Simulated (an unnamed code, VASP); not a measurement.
## NbB2 in two plane-wave programs

Wanted: the spread between two codes on one cell, functional and k mesh.

Main program and level: unnamed code; plane waves, with VASP 6.6.1 beside it; relaxation of cell and atoms at PBEsol.

### Step 1. The starting structure

The structure is hexagonal, space group P6/mmm (No. 191). The conventional cell has a = 3.110 Å, b = 3.110 Å, c = 3.270 Å, α = 90.00°, β = 90.00°, γ = 120.00°. Nb has 12 B at 2.43 Å nearest. Nearest to B lie 3 B at 1.80 Å and 6 Nb at 2.43 Å. Farther neighbours are not listed.

### Step 2. VASP: relaxation of cell and atoms, PBEsol

The relaxed volume is the usual yardstick between codes: its relative difference is about their pressure difference at one cell divided by the bulk modulus.

Lines of VASP's logs that name or quote its potential files are left out.

File INCAR:

```
SYSTEM = NbB2
PREC = Accurate
ENCUT = 450
EDIFF = 1E-06
NELM = 100
ISMEAR = 0
SIGMA = 0.03
LREAL = .FALSE.
ALGO = Normal
GGA = PS
NBANDS = 15
LORBIT = 11
LWAVE = .FALSE.
LCHARG = .FALSE.
KPAR = 2
IBRION = 2
NSW = 50
ISIF = 3
EDIFFG = -0.01
```

File POSCAR:

```
NbB2
1.0
    3.1100000000      0.0000000000      0.0000000000
   -1.5550000000      2.6933390058      0.0000000000
    0.0000000000      0.0000000000      3.2700000000
Nb B
1 2
Direct
    0.0000000000      0.0000000000      0.0000000000
    0.6666666667      0.3333333333      0.5000000000
    0.3333333333      0.6666666667      0.5000000000
```

File KPOINTS:

```
Automatic mesh
0
Gamma
8 8 6
0 0 0
```

The projector-augmented-wave data sets are Nb_sv and B (PBE family, release 64).

On the command line:

```
mpirun -np 2 vasp_std
```

Numbers of over 12 decimals in the logs are rounded to 6 here.

The log of the run:

```text
[banner, memory and clock lines left out]
running    2 mpi-ranks, on    1 nodes
 distrk:  each k-point on    1 cores,    2 groups
 distr:  one band on    1 cores,    1 groups

 POSCAR found type information on POSCAR NbB
 POSCAR found :  2 types and       3 ions
|                                                                             |
|               ----> ADVICE to this user running VASP <----                  |
|                                                                             |
|     You enforced a specific xc type in the INCAR file but a different       |
|     [... a line on the potential file left out ...]
|     I HOPE YOU KNOW WHAT YOU ARE DOING!                                     |
|                                                                             |

 LDA part: xc-table for (Slater+PW92), standard interpolation
 POSCAR, INCAR and KPOINTS ok, starting setup
 FFT: planning ... GRIDC
 FFT: planning ... GRID_SOFT
 FFT: planning ... GRID
 WAVECAR not read
 entering main loop
       N       E                     dE             d eps       ncg     rms          rms(c)
DAV:   1     0.123713655639E+03    0.12371E+03   -0.92742E+03  1200   0.112E+03
DAV:   2    -0.244741826659E+02   -0.14819E+03   -0.14402E+03  1445   0.387E+02
DAV:   3    -0.303709724131E+02   -0.58968E+01   -0.56839E+01  1909   0.636E+01
DAV:   4    -0.305730015588E+02   -0.20203E+00   -0.20194E+00  1574   0.115E+01
DAV:   5    -0.305786352355E+02   -0.56337E-02   -0.56329E-02  1928   0.173E+00    0.122E+01
DAV:   6    -0.273635793300E+02    0.32151E+01   -0.12650E+01  1934   0.273E+01    0.306E+00
DAV:   7    -0.273792165264E+02   -0.15637E-01   -0.42348E-01  1475   0.577E+00    0.204E+00
DAV:   8    -0.273773933933E+02    0.18231E-02   -0.47308E-02  2227   0.175E+00    0.308E-01
DAV:   9    -0.273773831948E+02    0.10199E-04   -0.29260E-03  1654   0.488E-01    0.117E-01
DAV:  10    -0.273772634273E+02    0.11977E-03   -0.67051E-04  1692   0.243E-01    0.434E-02
DAV:  11    -0.273772519656E+02    0.11462E-04   -0.96357E-05  1671   0.114E-01    0.219E-02
DAV:  12    -0.273772438772E+02    0.80884E-05   -0.25622E-05  1716   0.449E-02    0.275E-03
DAV:  13    -0.273772439916E+02   -0.11442E-06   -0.11676E-06   975   0.109E-02
   1 F= -.27377244E+02 E0= -.27376064E+02  d E =-.273772E+02
[...]
2 F= -.27378744E+02 E0= -.27377965E+02  d E =-.149987E-02
[...]
3 F= -.27379098E+02 E0= -.27378183E+02  d E =-.185354E-02
[...]
4 F= -.27380080E+02 E0= -.27379640E+02  d E =-.982354E-03
[...]
5 F= -.27380122E+02 E0= -.27379605E+02  d E =-.102445E-02
[...]
6 F= -.27380125E+02 E0= -.27379537E+02  d E =-.335335E-05
 trial-energy change:   -0.000003  1 .order   -0.000000   -0.000133    0.000133
 step:   0.4552(harm=  0.4552)  dis= 0.00000  next Energy=   -27.380155 (dE=-0.334E-04)
 bond charge predicted
       N       E                     dE             d eps       ncg     rms          rms(c)
DAV:   1    -0.273803297082E+02   -0.20427E-03   -0.55810E-03  1515   0.964E-01    0.100E-01
DAV:   2    -0.273801797605E+02    0.14995E-03   -0.68881E-04  1697   0.312E-01    0.345E-02
DAV:   3    -0.273801558480E+02    0.23913E-04   -0.58028E-05  1813   0.629E-02    0.141E-02
DAV:   4    -0.273801550456E+02    0.80236E-06   -0.27446E-05  2111   0.402E-02    0.112E-02
DAV:   5    -0.273801566754E+02   -0.16298E-05   -0.82919E-07  1060   0.857E-03    0.663E-03
DAV:   6    -0.273801587567E+02   -0.20814E-05   -0.31021E-06  1718   0.116E-02    0.134E-03
DAV:   7    -0.273801588236E+02   -0.66862E-07   -0.18707E-07   649   0.430E-03
   7 F= -.27380159E+02 E0= -.27379606E+02  d E =-.368453E-04
 curvature:  -0.27 expect dE=-0.673E-07 dE for cont linesearch -0.765E-08
 trial: gam=-0.02582 g(F)=  0.175E-48 g(S)=  0.252E-06 ort = 0.222E-05 (trialstep = 0.819E+00)
 search vector abs. value=  0.252E-06
 reached required accuracy - stopping structural energy minimisation
```

From OUTCAR (step 2):

```text
ion  position               nearest neighbor table
   1  0.000  0.000  0.000-   2 2.43   3 2.43   2 2.43   3 2.43   2 2.43   2 2.43   3 2.43   3 2.43
                             2 2.43   2 2.43   3 2.43   3 2.43
   2  0.667  0.333  0.500-   3 1.80   3 1.80   3 1.80   1 2.43   1 2.43   1 2.43   1 2.43   1 2.43
                             1 2.43
   3  0.333  0.667  0.500-   2 1.80   2 1.80   2 1.80   1 2.43   1 2.43   1 2.43   1 2.43   1 2.43
                             1 2.43

  LATTYP: Found a hexagonal cell.
 ALAT       =     3.1100000000
 C/A-ratio  =     1.0514469453

 Subroutine GETGRP returns: Found 24 space group operations
 (whereof 24 operations were pure point group operations)

The static configuration has the point symmetry D_6h.

 Found     40 irreducible k-points:

   k-points           NKPTS =     40   k-points in BZ     NKDIM =     40   number of bands    NBANDS=     15

   dimension x,y,z NGX =    24 NGY =   24 NGZ =   24
   dimension x,y,z NGXF=    48 NGYF=   48 NGZF=   48

   ENCUT  =  450.0 eV  33.07 Ry    5.75 a.u.   5.38  5.38  5.66*2*pi/ulx,y,z

   NELECT =      19.0000    total number of electrons

 k-points in reciprocal lattice and weights: Automatic mesh
   0.00000000  0.00000000  0.00000000       0.003
   0.12500000 -0.00000000  0.00000000       0.016
   0.25000000 -0.00000000  0.00000000       0.016
   0.37500000 -0.00000000  0.00000000       0.016
   0.50000000 -0.00000000  0.00000000       0.008
   0.12500000  0.12500000  0.00000000       0.016
   0.25000000  0.12500000  0.00000000       0.031
   0.37500000  0.12500000  0.00000000       0.031
   0.25000000  0.25000000  0.00000000       0.016
[...]
0.25000000  0.25000000  0.50000000       0.016
   0.37500000  0.25000000  0.50000000       0.016

 average (electrostatic) potential at core
       1 -76.5045       2 -20.7921       3 -20.7921

 E-fermi :  12.6955

 k-point     1 :       0.0000    0.0000    0.0000
  band No.  band energies     occupation
    ...
      5      -1.7121      2.00000
      6       8.2407      2.00000
      7       8.2407      2.00000
      8       8.2729      2.00000
      9       9.5118      2.00000
     10      13.9133      0.00000
     11      13.9133      0.00000
     12      15.8529      0.00000
     13      15.8529      0.00000
     14      16.9238      0.00000
    ...

 k-point     2 :       0.1250   -0.0000    0.0000
  band No.  band energies     occupation
    ...
      5      -1.3910      2.00000
      6       7.4865      2.00000
      7       8.3322      2.00000
      8       8.5000      2.00000
      9       9.0166      2.00000
     10      13.7576      0.00000
     11      14.4217      0.00000
     12      14.6264      0.00000
     13      14.8281      0.00000
     14      18.0251      0.00000
    ...

 k-point     3 :       0.2500   -0.0000    0.0000
  band No.  band energies     occupation
    ...
      5      -0.4999      2.00000
      6       5.9168      2.00000
      7       8.1889      2.00000
      8       8.4472      2.00000
      9       8.7344      2.00000
     10      13.4101      0.00000
     11      13.5547      0.00000
     12      14.4064      0.00000
     13      15.3272      0.00000
     14      18.6804      0.00000
    ...

  Total        0.0010518      0.0010518      0.0036711      0.0000000      0.0000000      0.0000000
  in kB        0.0617406      0.0617406      0.2154931      0.0000000      0.0000000      0.0000000
  external PRESSURE =       0.1129914 kB  Pullay stress =       0.0000000 kB

  energy-cutoff  :      450.00
  volume of cell :       27.29
      direct lattice vectors                 reciprocal lattice vectors
     3.093170162 -0.000000000  0.000000000     0.323292916  0.186653252  0.000000000
    -1.546585081  2.678763939  0.000000000    -0.000000000  0.373306504  0.000000000
    -0.000000000 -0.000000000  3.294081679    -0.000000000 -0.000000000  0.303574743

 POSITION                                       TOTAL-FORCE (eV/Angst)
 -----------------------------------------------------------------------------------
      0.00000     -0.00000      0.00000         0.000000      0.000000      0.000000
      1.54659      0.89292      1.64704        -0.000000      0.000000     -0.000000
     -0.00000      1.78584      1.64704         0.000000     -0.000000     -0.000000
 -----------------------------------------------------------------------------------
    total drift:                               -0.000000      0.000000      0.000000

  FREE ENERGIE OF THE ION-ELECTRON SYSTEM (eV)
  ---------------------------------------------------
  free  energy   TOTEN  =       -27.3801588236 eV

  energy  without entropy=      -27.3790540858  energy(sigma->0) =      -27.37960645

 reached required accuracy - stopping structural energy minimisation

 total charge
# of ion       s       p       d       tot
------------------------------------------
    1        2.153   6.058   2.580  10.790
    2        0.666   1.303   0.000   1.969
    3        0.666   1.303   0.000   1.969
--------------------------------------------------
tot          3.484   8.664   2.580  14.728

[... 3 further parts left out ...]
```

CONTCAR:

```
NbB2
   1.00000000000000
     3.0931701624247987   -0.0000000000000000    0.0000000000000000
    -1.5465850812123993    2.6787639389178164    0.0000000000000000
    -0.0000000000000000   -0.0000000000000000    3.2940816793252568
  Nb              B
     1     2
Direct
     0.0000000000000000    0.0000000000000000    0.0000000000000000
     0.6666666667000030    0.3333333332999970    0.5000000000000000
     0.3333333332999970    0.6666666667000030    0.5000000000000000
```

### Step 3. The unnamed code: relaxation of cell and atoms, PBEsol

The unnamed code runs on its default PAW (the set named soft_2) files.

The same cell, functional, mesh and smearing now go to the unnamed code, which takes its cutoff from its data sets.

File input.yaml:

```yaml
crystal:
  lattice:
    - [3.11, 0.0, 0.0]
    - [-1.555, 2.6933390058, 0.0]
    - [0.0, 0.0, 3.27]
  atoms:
    - { symbol: Nb, position: [0.0, 0.0, 0.0] }
    - { symbol: B, position: [0.6666666667, 0.3333333333, 0.5] }
    - { symbol: B, position: [0.3333333333, 0.6666666667, 0.5] }
hamiltonian:
  xc: pbesol
  pseudopotentials: { kind: paw }
kpoints:
  mp_grid: { grid: [8, 8, 6] }
scf:
  occupations: { method: gaussian, width: 0.03 }
relax:
  f_tol: 0.01
  max_steps: 60
  cell: { stress_tol: 0.05 }
output:
  forces: true
  stress: true
  write_density: true
  write_potential: true
  elf: true
  volumetric_format: npy
```

On the command line:

```
dft run input.yaml --threads 4 --pin off --max-ram 9216MiB --backend cpu --events-out ev --progress --plain --runs-dir out
```

The log of the run:

```text
Engine: dft, aarch64-unknown-linux-gnu
Pseudopotentials: kind: paw
Pseudopotential: Nb, paw, valence charge 13, recommended cutoff 420 eV (normal), Nb.paw
Pseudopotential: B, paw, valence charge 3, recommended cutoff 420 eV (normal), B.paw
Functional definition: PBEsol
  exchange = pbesol_x
  correlation = pbesol_c
Crystal: 3 atoms, lattice volume = 27.390 Å³
Basis set: ecut = 420 eV, 551 PW (Γ), exchange–correlation on 48×48×48 points (8 copies of the dense FFT grid, shifted against one another)
Bands: 14, of which v1, the nominal top of the filled ones, is band 10 counted from 1 (9 counted from 0)
Symmetry: 24 space group operations
Space group: P6/mmm (ITA 191), of the structure as read, at distance tolerance 3.0e-5 Å
k-points: 40 of 384
Non-local potential: Nb, projectors of the file, l = 0: 3, l = 1: 2, l = 2: 2, l = 3: 1
Non-local potential: B, projectors of the file, l = 0: 2, l = 1: 2, l = 2: 1
PAW form: soft (Blöchl's): semilocal exchange-correlation on the pseudo side does not see the compensation charge
PAW frozen core: Nb, regenerated for the run's functional, and the local potential with it (the file was generated under x = pbe(κ = 0.804, μ = 0.219515), c = pbe(β = 0.066725))
PAW frozen core: B, regenerated for the run's functional, and the local potential with it (the file was generated under x = pbe(κ = 0.804, μ = 0.219515), c = pbe(β = 0.066725))
PAW one-centre angular grid: Nb, 590 points (default); XC on 64 Gauss nodes
PAW one-centre angular grid: B, 110 points (default); XC on 64 Gauss nodes
Initial density: superposition of atomic densities (neutral atoms: chi_scale 0, normalization atom), corrected by the library's trained network
Initial wavefunctions: pseudopotential atomic-orbital guess
Functional: x = pbesol(κ = 0.804, μ = 0.123457), c = pbesol(β = 0.046)
SCF iter   1: F=—  HF=-4803.128423 eV  |F-HF|=—  |Δ(HF+E_count)|=         —  Δρ=5.47e-3  dr2=1.27e-2  ethr=1.77e-3  ⟨swp⟩=5.9  Hψ=3026  notcnv=0
preconditioner: auto → none  [metal: Δε(μ)=0.016 eV  Ē_g=9.427 eV  σ=0.030 eV  W_gap=0.29  n_scr=8 (ndim 8)  ℏωp=23.5 eV  f_vac=0.000  D(μ)=4.74/eV (n_scr^D=82)  sad-step TF]
SCF iter   2: F=—  HF=-4803.127229 eV  |F-HF|=—  |Δ(HF+E_count)|=   1.19e-3  Δρ=4.07e-3  dr2=7.99e-3  ethr=6.70e-5  ⟨swp⟩=1.3  Hψ=894  notcnv=0
SCF iter   3: F=—  HF=-4803.125444 eV  |F-HF|=—  |Δ(HF+E_count)|=   1.78e-3  Δρ=9.78e-4  dr2=1.26e-4  ethr=4.21e-5  ⟨swp⟩=2.1  Hψ=866  notcnv=0
SCF iter   4: F=—  HF=-4803.125396 eV  |F-HF|=—  |Δ(HF+E_count)|=   4.84e-5  Δρ=2.40e-4  dr2=9.05e-6  ethr=6.64e-7  ⟨swp⟩=2.0  Hψ=912  notcnv=0
SCF iter   5: F=—  HF=-4803.125398 eV  |F-HF|=—  |Δ(HF+E_count)|=   2.90e-6  Δρ=5.75e-5  dr2=6.41e-7  ethr=4.77e-8  ⟨swp⟩=2.1  Hψ=639  notcnv=0
SCF iter   6: F=-4803.125398 eV  HF=-4803.125398 eV  |F-HF|=2.96e-8  |Δ(HF+E_count)|=   1.91e-7  Δρ=1.53e-5  dr2=3.92e-8  ethr=5.26e-10  ⟨swp⟩=7.6  Hψ=2925  notcnv=0
SCF 1 converged in 6 iterations: F = -4803.125398 eV  dr2 = 3.92e-8
  greatest PAW one-centre occupation: 0.998 electrons in one spin orbital (limit 2), on the Nb atom at site 0 (counted from 0), in its partial waves of l = 0
relax step   1: F+E_penalty+E_count = -4803.12539823 eV  Δ(F+E_penalty+E_count) = +0.000e0 eV  max|allowed force component| = 2.837e-16 eV/Å  Δτ_max = 0.0000 Å  P = -0.943 GPa  Ω = 27.390 Å³  (6 SCF iters, dr2 threshold 1.00e-7 eV, accepted)
[...]
relax step   2: F+E_penalty+E_count = -4803.12832910 eV  Δ(F+E_penalty+E_count) = -2.931e-3 eV  max|allowed force component| = 5.983e-16 eV/Å  Δτ_max = 0.0000 Å  P = -0.500 GPa  Ω = 27.361 Å³  energy of the carried Pulay correction = +4.921e-5 eV  (6 SCF iters, dr2 threshold 3.00e-7 eV, accepted)
[...]
relax step   3: F+E_penalty+E_count = -4803.12861761 eV  Δ(F+E_penalty+E_count) = -2.885e-4 eV  max|allowed force component| = 3.146e-16 eV/Å  Δτ_max = 0.0000 Å  P = +0.174 GPa  Ω = 27.305 Å³  energy of the carried Pulay correction = +1.208e-4 eV  (6 SCF iters, dr2 threshold 3.00e-7 eV, accepted)
[...]
relax step   4: F+E_penalty+E_count = -4803.12862044 eV  Δ(F+E_penalty+E_count) = -2.834e-6 eV  max|allowed force component| = 1.295e-16 eV/Å  Δτ_max = 0.0000 Å  P = -0.007 GPa  Ω = 27.320 Å³  energy of the carried Pulay correction = +1.017e-4 eV  (6 SCF iters, dr2 threshold 1.81e-7 eV, accepted)
[...]
relax step   5: F+E_penalty+E_count = -4803.12851807 eV  Δ(F+E_penalty+E_count) = +1.024e-4 eV  max|allowed force component| = 8.018e-17 eV/Å  Δτ_max = 0.0000 Å  P = -0.006 GPa  Ω = 27.320 Å³  stress off target by 1.79e-2 GPa  SCF on the basis re-selected at this cell (its energy is not comparable with the rows above)  (8 SCF iters)
basis re-selected at this cell: Δ(F+E_penalty+E_count) = +1.024e-4 eV, ΔP = +0.001 GPa vs the last step (what re-selecting the basis moved, of the pressure what is left beyond the Pulay correction that the steps carried, after the strain that the cell walked since its last selection, with what the two solves' SCF thresholds leave and, on support functions, any second-order correction that the steps lacked; it is no m [...]
SCF converged after 8 iterations
Free energy (F): -4803.128518 eV
Harris-Foulkes:  -4803.128518 eV  (|F-HF|=9.09e-13)
Internal energy: -4803.127498 eV  (E = F + TS)
E sigma→0 (E₀):  -4803.128008 eV
Entropy (-TS):   -0.001020 eV (-0.340 meV/atom)
Fermi energy:    18.688545 eV
--- Per-component energies (eV) ---
  E_band       = -15.766243
  E_kinetic    = 498.569000
  E_local      = -701.469601  (includes V_loc(G=0)·N_el)
  E_nonlocal   = 142.387866
  E_hartree    = 225.775626
  E_xc         = -241.705770
  E_vxc        = -293.015149  (∫ρ·V_xc dr)
  E_paw        = -3168.496583  (= ΣΔE_a)
  E_vpaw       = -113.789615  (= ΣTr[D̂ρ^β])
  E_aug_tail   = 0.000004  (compensation charges beyond the density's cutoff)
  E_ewald      = -1558.406170
  E_core_change = 0.218131  (= ΣΔE_core)
  E_smearing   = -0.001020  (= −TS)
  E_closure    = 0.000000  (closes the sum)
  Σ components = -4803.128518   (vs F -4803.128518, Δ=0.00e0)
--- Forces (eV/Å), atoms counted from 1 ---
  atom   1  Nb     0.00000000     0.00000000     0.00000000
  atom   2  B      0.00000000    -0.00000000     0.00000000
  atom   3  B      0.00000000     0.00000000    -0.00000000
  max |Σ_I F_I| component: 7.40e-17 eV/Å
--- Stress (GPa, compression-positive) ---
       -0.017623       0.000000       0.000000
       -0.000000      -0.017623      -0.000000
        0.000000      -0.000000       0.017912
  P = ⅓ Tr σ = -0.0058 GPa (-0.058 kbar)
--- Band table (eV; the first three rows and the last of 40) ---
  k-point 0: bands = [... 6 lower, 14.2414, 14.2710, 15.5034, 19.9010, 19.9010, 21.8271, 21.8271, 22.9177]
  k-point 1: bands = [... 6 lower, 14.5572, 14.5572, 16.6427, 18.6279, 18.6279, 20.9010, 20.9010, 22.9517]
  k-point 2: bands = [... 6 lower, 15.4811, 15.4811, 17.2870, 17.2870, 18.3272, 18.9951, 18.9951, 22.8879]
  k-point 39: bands = [... 6 lower, 12.4540, 13.8733, 14.5250, 20.9017, 22.9375, 22.9726, 23.6406, 24.4257]
--- Relaxed structure (4 steps of the walk, 4 accepted, 1 SCFs on fresh bases) ---
  F+E_penalty+E_count = -4803.12851807 eV   max|allowed force component| = 8.018e-17 eV/Å   (the final SCF, on the basis selected at the relaxed cell)
  cell:  # Å, volume = 27.3201 Å³
    - [3.093276, 0, 0]
    - [-1.546638, 2.678855, 0]
    - [0, 0, 3.296968]
  atoms:
    - { symbol: Nb, position: [0, 0, 0] }
    - { symbol: B, position: [0.666667, 0.333333, 0.500000] }
    - { symbol: B, position: [0.333333, 0.666667, 0.500000] }
```

It took 1.9 s on 4 threads of Arm Neoverse V1, shared host; peak memory 0.32 GiB.

### Step 4. Side by side

Known differences besides the potentials themselves: both relaxations stop at a tolerance, which leaves soft axes loose, and VASP keeps its plane-wave basis; the cutoff is 420 eV in the unnamed code and 450 eV in VASP; the unnamed code makes its cores anew for this functional, VASP keeps those of its PBE data sets; VASP leaves aspherical gradient terms in its spheres out (LASPH is not set), the unnamed code keeps them; the unnamed code adds a Pulay correction to the stress that steers its cell, VASP none. Total energies have different zeros and are not compared.

Both answers:

```
                                         quantity  unnamed  VASP  difference
                                      volume (Å³)   27.32  27.29     +0.09 %
edge a after relaxation, in the typed setting (Å)   3.093  3.093     +0.00 %
edge c after relaxation, in the typed setting (Å)   3.297  3.294     +0.09 %
```

The walks stopped with -0.01 GPa left in the unnamed code and 0.01 GPa in VASP; each walk ends within a tolerance, so the volume difference is uncertain by about these residues over the bulk modulus, most in soft cells.

### Step 5. Summary of results

| Property | Result |
| --- | --- |
| difference in volume (relaxation of cell and atoms, PBEsol) | 0.094 % |

In words: The difference in volume is 0.094 % (relaxation of cell and atoms, PBEsol), within the 1.2 % picked in this series as the mark of a large difference, as far as the stopping tolerances let one tell. Such differences can come from data sets, numerical settings and the points named under the comparisons, not from the functional's error against experiment.

[Lines on the potential files, build, host, timing and source positions are cut from VASP's logs without a mark.]

[Logs are printed without paths, hosts, clocks, repeated set-up lines and the standing remarks that a program may print on its own settings, such as how far it seeks lower states.]

[Hosts, paths, dates, database ids (printed as entryN), source tags and the programs' standing remarks are cut or masked in the printed files.]
